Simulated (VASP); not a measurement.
# VBiO4 (I4_1/a) in VASP: a series of runs

The runs below take VBiO4 through single point, with LDA, PBEsol.

All numbers are computed with VASP 6.6.1; they aren't measurements. Logs are shortened: lines on timing, memory, paths and dates and some standing lists are left out, and cuts for length are marked.

## 1. The cell of the first run

Symmetry: I4_1/a, No. 88, tetragonal system. The conventional cell has a = 5.122 Å, b = 5.122 Å, c = 11.592 Å, α = 90.00°, β = 90.00°, γ = 90.00°. V (site symmetry -4) has 4 O at 1.73 Å within 2.3 Å. Within 3.2 Å of Bi (site symmetry -4) lie 8 O at 2.42 to 2.47 Å. Within 2.3 Å of O (site symmetry 1) lie 1 V at 1.73 Å.

## 2. Single point, LDA

File INCAR:

```
ALGO = Normal ; EDIFF = 1E-6
ENCUT = 520 ; ISIF = 2
ISMEAR = 0 ; LASPH = T
LCHARG = T ; LELF = T
LREAL = F ; LUSENCCL = F
LVHAR = T ; LWAVE = F
NBANDS = 64 ; NELM = 60
PREC = Accurate ; SIGMA = 0.01
```

File KPOINTS:

```
k-points
0
Gamma
  4 4 4
```

File POSCAR:

```
VBiO4
1.0
   -2.5610529200      2.5610529200      5.7960647000
    2.5610529200     -2.5610529200      5.7960647000
    2.5610529200      2.5610529200     -5.7960647000
V Bi O
2 2 8
Direct
    0.5000000000      0.5000000000      0.0000000000
    0.2500000000      0.7500000000      0.5000000000
    0.0000000000      0.0000000000      0.0000000000
    0.7500000000      0.2500000000      0.5000000000
    0.1708510900      0.5619027600      0.8910062600
    0.3119027600      0.9208965000      0.8910516700
    0.0298448300      0.4208510900      0.1089483300
    0.6708965000      0.2798448300      0.1089937400
    0.0791035000      0.9701551700      0.3910062600
    0.7201551700      0.8291489100      0.3910516700
    0.5791489100      0.6880972400      0.6089937400
    0.4380972400      0.3291035000      0.6089483300
```

Potentials or basis: VASP PAW LDA potentials, release 64 (V_sv, Bi_d, O).

The run is started by

```
cat potpaw_LDA.64/V_sv/POTCAR potpaw_LDA.64/Bi_d/POTCAR potpaw_LDA.64/O/POTCAR > POTCAR
mpirun -np 1 vasp_std > vasp.out
```

OUTCAR:

```text
EDIFF = 1E-6
   ENCUT = 520
   ISIF = 2
   ISMEAR = 0
   LASPH = T
   LREAL = F
   NELM = 60
   PREC = Accurate

 ion  position               nearest neighbor table
   1  0.500  0.500  0.000-   5 1.73  10 1.73   8 1.73  12 1.73
   2  0.250  0.750  0.500-   7 1.73  11 1.73   9 1.73   6 1.73
   3  0.000  0.000  0.000-  10 2.42   5 2.42  12 2.42   8 2.42   9 2.47   6 2.47  11 2.47   7 2.47
                             4 3.87   4 3.87   4 3.87   4 3.87
   4  0.750  0.250  0.500-   7 2.42  11 2.42   6 2.42   9 2.42   8 2.47  12 2.47   5 2.47  10 2.47
                             3 3.87   3 3.87   3 3.87   3 3.87
   5  0.171  0.562  0.891-   1 1.73   3 2.42   4 2.47
   6  0.312  0.921  0.891-   2 1.73   4 2.42   3 2.47
   7  0.030  0.421  0.109-   2 1.73   4 2.42   3 2.47
   8  0.671  0.280  0.109-   1 1.73   3 2.42   4 2.47
   9  0.079  0.970  0.391-   2 1.73   4 2.42   3 2.47
  10  0.720  0.829  0.391-   1 1.73   3 2.42   4 2.47
  11  0.579  0.688  0.609-   2 1.73   4 2.42   3 2.47
  12  0.438  0.329  0.609-   1 1.73   3 2.42   4 2.47

  LATTYP: Found a body centered tetragonal cell.
 ALAT       =     5.1221058400
 C/A-ratio  =     2.2631569441

  Lattice vectors:

 A1 = (  -2.5610529200,   2.5610529200,   5.7960647000)
 A2 = (   2.5610529200,  -2.5610529200,   5.7960647000)
 A3 = (   2.5610529200,   2.5610529200,  -5.7960647000)

Analysis of symmetry for initial positions (statically):
=====================================================================
 Subroutine PRICEL returns:
 Original cell was already a primitive cell.

 Routine SETGRP: Setting up the symmetry group for a
 body centered tetragonal supercell.

 Subroutine GETGRP returns: Found  8 space group operations
 (whereof  4 operations were pure point group operations)
 out of a pool of 16 trial point group operations.

The static configuration has the point symmetry S_4 .
 The point group associated with its full space group is C_4h.

Analysis of symmetry for dynamics (positions and initial velocities):
=====================================================================
 Subroutine PRICEL returns:
 Original cell was already a primitive cell.

 Routine SETGRP: Setting up the symmetry group for a
 body centered tetragonal supercell.

 Subroutine GETGRP returns: Found  8 space group operations
 (whereof  4 operations were pure point group operations)
 out of a pool of 16 trial point group operations.

The dynamic configuration has the point symmetry S_4 .
 The point group associated with its full space group is C_4h.

 Subroutine INISYM returns: Found  8 space group operations
 (whereof  4 operations are pure point group operations),
 and found     1 'primitive' translations

----------------------------------------------------------------------------------------

                                     Primitive cell

  volume of cell :     152.0654

  direct lattice vectors                    reciprocal lattice vectors
    -2.561052920  2.561052920  5.796064700     0.000000000  0.195232202  0.086265428
     2.561052920 -2.561052920  5.796064700     0.195232202  0.000000000  0.086265428
     2.561052920  2.561052920 -5.796064700     0.195232202  0.195232202  0.000000000

  length of vectors
     6.834643379  6.834643379  6.834643379     0.213441647  0.213441647  0.276100027

  position of ions in fractional coordinates (direct lattice)
     0.500000000  0.500000000  0.000000000
     0.250000000  0.750000000  0.500000000
     0.000000000  0.000000000  0.000000000
     0.750000000  0.250000000  0.500000000
     0.170851090  0.561902760  0.891006260
     0.311902760  0.920896500  0.891051670
     0.029844830  0.420851090  0.108948330
     0.670896500  0.279844830  0.108993740
     0.079103500  0.970155170  0.391006260
     0.720155170  0.829148910  0.391051670
     0.579148910  0.688097240  0.608993740
     0.438097240  0.329103500  0.608948330

  ion indices of the primitive-cell ions
   primitive index   ion index
                 1           1
                 2           2
                 3           3
                 4           4
                 5           5
                 6           6
                 7           7
                 8           8
                 9           9
                10          10
                11          11
                12          12

----------------------------------------------------------------------------------------

 KPOINTS: k-points

Automatic generation of k-mesh.
 Grid dimensions read from file:
 generate k-points for:    4    4    4

 Generating k-lattice:

  Cartesian coordinates                     Fractional coordinates (reciprocal lattice)
     0.000000000  0.048808050  0.021566357     0.250000000  0.000000000  0.000000000
     0.048808050  0.000000000  0.021566357     0.000000000  0.250000000  0.000000000
     0.048808050  0.048808050  0.000000000     0.000000000  0.000000000  0.250000000

  Length of vectors
     0.053360412  0.053360412  0.069025007

  Shift w.r.t. Gamma in fractional coordinates (k-lattice)
     0.000000000  0.000000000  0.000000000

 Subroutine IBZKPT returns following result:
 ===========================================

 Found     14 irreducible k-points:

 Following reciprocal coordinates:
            Coordinates               Weight
  0.000000  0.000000  0.000000      1.000000
  0.250000  0.000000  0.000000      8.000000
  0.500000  0.000000  0.000000      4.000000
  0.250000  0.250000  0.000000      8.000000
  0.500000  0.250000  0.000000      8.000000
  0.500000 -0.250000 -0.250000      8.000000
 -0.250000  0.250000  0.000000      4.000000
  0.500000  0.500000  0.000000      2.000000
  0.250000  0.250000  0.250000      2.000000
 -0.250000  0.250000  0.250000      4.000000
  0.500000  0.500000  0.250000      4.000000
 -0.250000  0.500000  0.250000      8.000000
 -0.250000 -0.250000  0.250000      2.000000
  0.500000  0.500000  0.500000      1.000000
   k-points           NKPTS =     14   k-points in BZ     NKDIM =     14   number of bands    NBANDS=     64
   number of dos      NEDOS =    301   number of ions     NIONS =     12
   total plane-waves  NPLWV = 157464
   dimension x,y,z NGX =    54 NGY =   54 NGZ =   54
   dimension x,y,z NGXF=   108 NGYF=  108 NGZF=  108
   ions per type =               2   2   8
   NGX,Y,Z   is equivalent  to a cutoff of  13.13, 13.13, 13.13 a.u.
   NGXF,Y,Z  is equivalent  to a cutoff of  26.27, 26.27, 26.27 a.u.
 SYSTEM =  unknown system
   PREC   = accura    normal or accurate (medium, high low for compatibility)
   ISTART =      0    job   : 0-new  1-cont  2-samecut
   ICHARG =      2    charge: 1-file 2-atom 10-const
   ISPIN  =      1    spin polarized calculation?
   LNONCOLLINEAR =      F non collinear calculations
   LSORBIT =      F    spin-orbit coupling
   LASPH  =      T    aspherical Exc in radial PAW
   ENCUT  =  520.0 eV  38.22 Ry    6.18 a.u.  12.71 12.71 12.71*2*pi/ulx,y,z
   NELM   =     60;   NELMIN=  2; NELMDL= -5     # of ELM steps
   EDIFF  = 0.1E-05   stopping-criterion for ELM
   LREAL  =      F    real-space projection
   EDIFFG = 0.1E-04   stopping-criterion for IOM
   NSW    =      0    number of steps for IOM
   IBRION =     -1    ionic relax: 0-MD 1-quasi-New 2-CG
   NFREE  =      0    steps in history (QN), initial steepest desc. (CG)
   ISIF   =      2    stress and relaxation
   ISYM   =      2    0-nonsym 1-usesym 2-fastsym
   POTIM  = 0.5000    time-step for ionic-motion
   TEBEG  =    0.0;   TEEND  =   0.0 temperature during run
   PSTRESS=    0.0 pullay stress
   NELECT =     104.0000    total number of electrons
   NUPDOWN=      -1.0000    fix difference up-down
   EMIN   =  10.00;   EMAX   =-10.00  energy-range for DOS
   EFERMI =   0.00;   METHOD = LEGACY
   ISMEAR =     0;   SIGMA  =   0.01  broadening in eV -4-tet -1-fermi 0-gaus
   EFERMI_NEDOS =   21; number of points for ismear=-14 and -15
   IALGO  =     38    algorithm
   IMIX   =      4    mixing-type and parameters
     AMIX     =   0.40;   BMIX     =  1.00
     AMIX_MAG =   1.60;   BMIX_MAG =  1.00
  volume/ion in A,a.u.               =      12.67        85.52
  Fermi-wavevector in a.u.,A,eV,Ry     =   1.442367  2.725679 28.305875  2.080423
  Thomas-Fermi vector in A             =   2.560895
   LORBIT       =      0    0 simple, 1 ext, 2 COOP (PROOUT), +10 PAW based schemes
   GGA     = CA    functional components
   LHFCALC =     F    Hartree Fock is set to
   AEXX    =    0.0000 exact exchange contribution
   IVDW    =     0    specifies the selected vdW correction
   LEPSILON=     F    determine dielectric tensor
   LRPA    =     F    only Hartree local field effects (RPA)
 non-spin polarized calculation
 Gauss-broadening in eV      SIGMA  =   0.01
  energy-cutoff  :      520.00
  volume of cell :      152.07
 maximum number of plane-waves:      4141
 NGX is ok and might be reduce to    54
   NGX = 25   NGY = 25   NGZ = 25

 number of electron     104.0000009 magnetization

 Free energy of the ion-electron system (eV)
  ---------------------------------------------------
  ext. energy  EPLUGINS =         0.00000000
  ---------------------------------------------------
  free energy    TOTEN  =       -98.55409598 eV

  energy without entropy =      -98.55409598  energy(sigma->0) =      -98.55409598

 E-fermi :   4.5735     XC(G=0): -11.4806

 val. band max:        4.4732775074   @ k =   0.5000   0.2500   0.0000
 cond. band min:       6.6025012768   @ k =  -0.2500   0.2500   0.2500
 fundamental gap:      2.1292237694
 Fermi energy:         4.5735475810

 k-point     1 :       0.0000    0.0000    0.0000
  band No.  band energies     occupation
      1     -59.0076      2.00000
      2     -59.0067      2.00000
      3     -33.3895      2.00000
      4     -33.3895      2.00000
      5     -33.3870      2.00000
      6     -33.3870      2.00000
[... 927 lines left out ...]
     63       9.5803      0.00000
     64       9.5803      0.00000

------------------------ aborting loop because EDIFF is reached ----------------------------------------

  FORCE on cell =-STRESS in cart. coord.  units (eV):
  Direction    XX          YY          ZZ          XY          YZ          ZX
  --------------------------------------------------------------------------------------
  -------------------------------------------------------------------------------------
  Total       -5.2461529     -5.2461529     -5.0259057     -0.0000000     -0.0000000      0.0000000
  in kB      -55.2740401    -55.2740401    -52.9534915     -0.0000000     -0.0000000      0.0000000
  external PRESSURE =     -54.5005239 kB  Pullay stress =       0.0000000 kB

 VOLUME and BASIS-vectors are now :
 -----------------------------------------------------------------------------
  energy-cutoff  :      520.00
  volume of cell :      152.07
      direct lattice vectors                 reciprocal lattice vectors
    -2.561052920  2.561052920  5.796064700     0.000000000  0.195232202  0.086265428
     2.561052920 -2.561052920  5.796064700     0.195232202  0.000000000  0.086265428
     2.561052920  2.561052920 -5.796064700     0.195232202  0.195232202  0.000000000

 POSITION                                       TOTAL-FORCE (eV/Angst)
 -----------------------------------------------------------------------------------
      0.00000      0.00000      5.79606        -0.000000     -0.000000      0.000000
      2.56105      0.00000      2.89803        -0.000000     -0.000000      0.000000
      0.00000      0.00000      0.00000        -0.000000     -0.000000      0.000000
      0.00000      2.56105      2.89803        -0.000000     -0.000000      0.000000
      3.28342      1.28041     -0.91724        -0.119431      0.192495      0.127727
      3.84170      0.72237      1.98079        -0.192495     -0.119431      0.127727
      1.28041     -0.72237      1.98079         0.192495      0.119431      0.127727
     -0.72237      1.28064      4.87882         0.119431     -0.192495      0.127727
      3.28342     -1.28064      3.81527        -0.119431      0.192495     -0.127727
      1.28064      0.72237      6.71331        -0.192495     -0.119431     -0.127727
      1.83869      1.28064      3.81527         0.119431     -0.192495     -0.127727
      1.28041      1.83869      0.91724         0.192495      0.119431     -0.127727
 -----------------------------------------------------------------------------------
    total drift:                               -0.000000      0.000000      0.000000

  FREE ENERGIE OF THE ION-ELECTRON SYSTEM (eV)
  ---------------------------------------------------
  free  energy   TOTEN  =       -98.5540959756 eV

  energy  without entropy=      -98.5540959756  energy(sigma->0) =      -98.55409598
```

It took 2.2 min on 1 × NVIDIA H100 80GB with 1 thread of AMD EPYC 7R13 (Zen 3), shared host; peak memory 1.4 GiB.

What came out:

```yaml
Free_energy: -98.5541 eV
Pressure: -5.5 GPa
Largest_force: 0.260 eV/Å
Band_gap_on_the_k_mesh: 2.13 eV (least direct gap 2.14 eV)
```

Forces in eV/Å, atoms in the order of the input:
```
V    0.000  0.000  0.000
V    0.000  0.000  0.000
Bi   0.000  0.000  0.000
Bi   0.000  0.000  0.000
O   -0.119  0.192  0.128
O   -0.192 -0.119  0.128
O    0.192  0.119  0.128
O    0.119 -0.192  0.128
O   -0.119  0.192 -0.128
O   -0.192 -0.119 -0.128
O    0.119 -0.192 -0.128
O    0.192  0.119 -0.128
```

Stress tensor (GPa, compression positive):
```
-5.53  0.00  0.00
 0.00 -5.53  0.00
 0.00  0.00 -5.30
```

Caveat: the cell stands under tension; spin-orbit coupling is left out, which moves the levels of the heavy elements. A k mesh can miss the band edges.

## 3. Single point, PBEsol

File INCAR:

```
SYSTEM = VBiO4
ALGO     = Normal         ! electronic algorithm
EDIFF    = 1E-6           ! SCF threshold, eV
ENCUT    = 520            ! plane-wave cutoff, eV
GGA      = PS             ! functional
ISIF     = 2              ! what is computed and relaxed
ISMEAR   = 0              ! smearing method
LASPH    = .True.         ! aspherical terms in the spheres
LCHARG   = .False.        ! write CHGCAR
LREAL    = .False.        ! projectors in reciprocal space
LUSENCCL = .False.      
LWAVE    = .False.        ! write WAVECAR
NBANDS   = 64             ! bands
NELM     = 60             ! most SCF steps
PREC     = Accurate       ! precision mode
SIGMA    = 0.01           ! smearing width, eV
```

File KPOINTS:

```
k-points
0
Gamma
  4 4 4
  0 0 0
```

POSCAR is that of step 2.

Potentials or basis: VASP PAW PBE potentials, release 64 (V_sv, Bi_d, O).

The run is started by

```
cat potpaw_PBE.64/V_sv/POTCAR potpaw_PBE.64/Bi_d/POTCAR potpaw_PBE.64/O/POTCAR > POTCAR
mpirun -np 1 vasp_std > vasp.out
```

Run time: 1.9 min. Hardware: 1 × NVIDIA H100 80GB with 1 thread of AMD EPYC 7R13 (Zen 3), shared host; peak memory 1.5 GiB.

The run converged. Its results:

```
Free energy            : -93.5631 eV
Pressure               : -1.3 GPa
Largest force          : 0.144 eV/Å
Band gap on the k mesh : 2.17 eV (least direct gap 2.18 eV)
```

Forces in eV/Å, atoms in the order of the input:
```
V    0.000  0.000  0.000
V    0.000  0.000  0.000
Bi   0.000  0.000  0.000
Bi   0.000  0.000  0.000
O   -0.072  0.111  0.056
O   -0.111 -0.072  0.056
O    0.111  0.072  0.056
O    0.072 -0.111  0.056
O   -0.072  0.111 -0.056
O   -0.111 -0.072 -0.056
O    0.072 -0.111 -0.056
O    0.111  0.072 -0.056
```

Stress tensor (GPa, compression positive):
```
-1.33  0.00  0.00
 0.00 -1.33  0.00
 0.00  0.00 -1.09
```

Levels at points of the mesh, in eV from the valence-band top:
```tsv
k point	band 49	band 50	band 51	band 52	band 53	band 54	band 55	band 56
(0.00, 0.00, 0.00)	-0.92	-0.63	-0.63	-0.41	2.39	2.86	3.13	3.40
(0.50, 0.00, 0.00)	-1.03	-0.93	-0.45	-0.07	2.17	2.61	3.02	3.03
(0.50, 0.50, 0.00)	-0.88	-0.88	-0.24	-0.24	2.79	2.79	3.02	3.02
(0.50, 0.50, 0.50)	-0.91	-0.91	-0.69	-0.69	2.95	2.95	3.02	3.02
```

Caveat: the PAW data sets were made with another functional, which shifts forces and pressure a little; spin-orbit coupling is left out, which moves the levels of the heavy elements. A k mesh can miss the band edges.
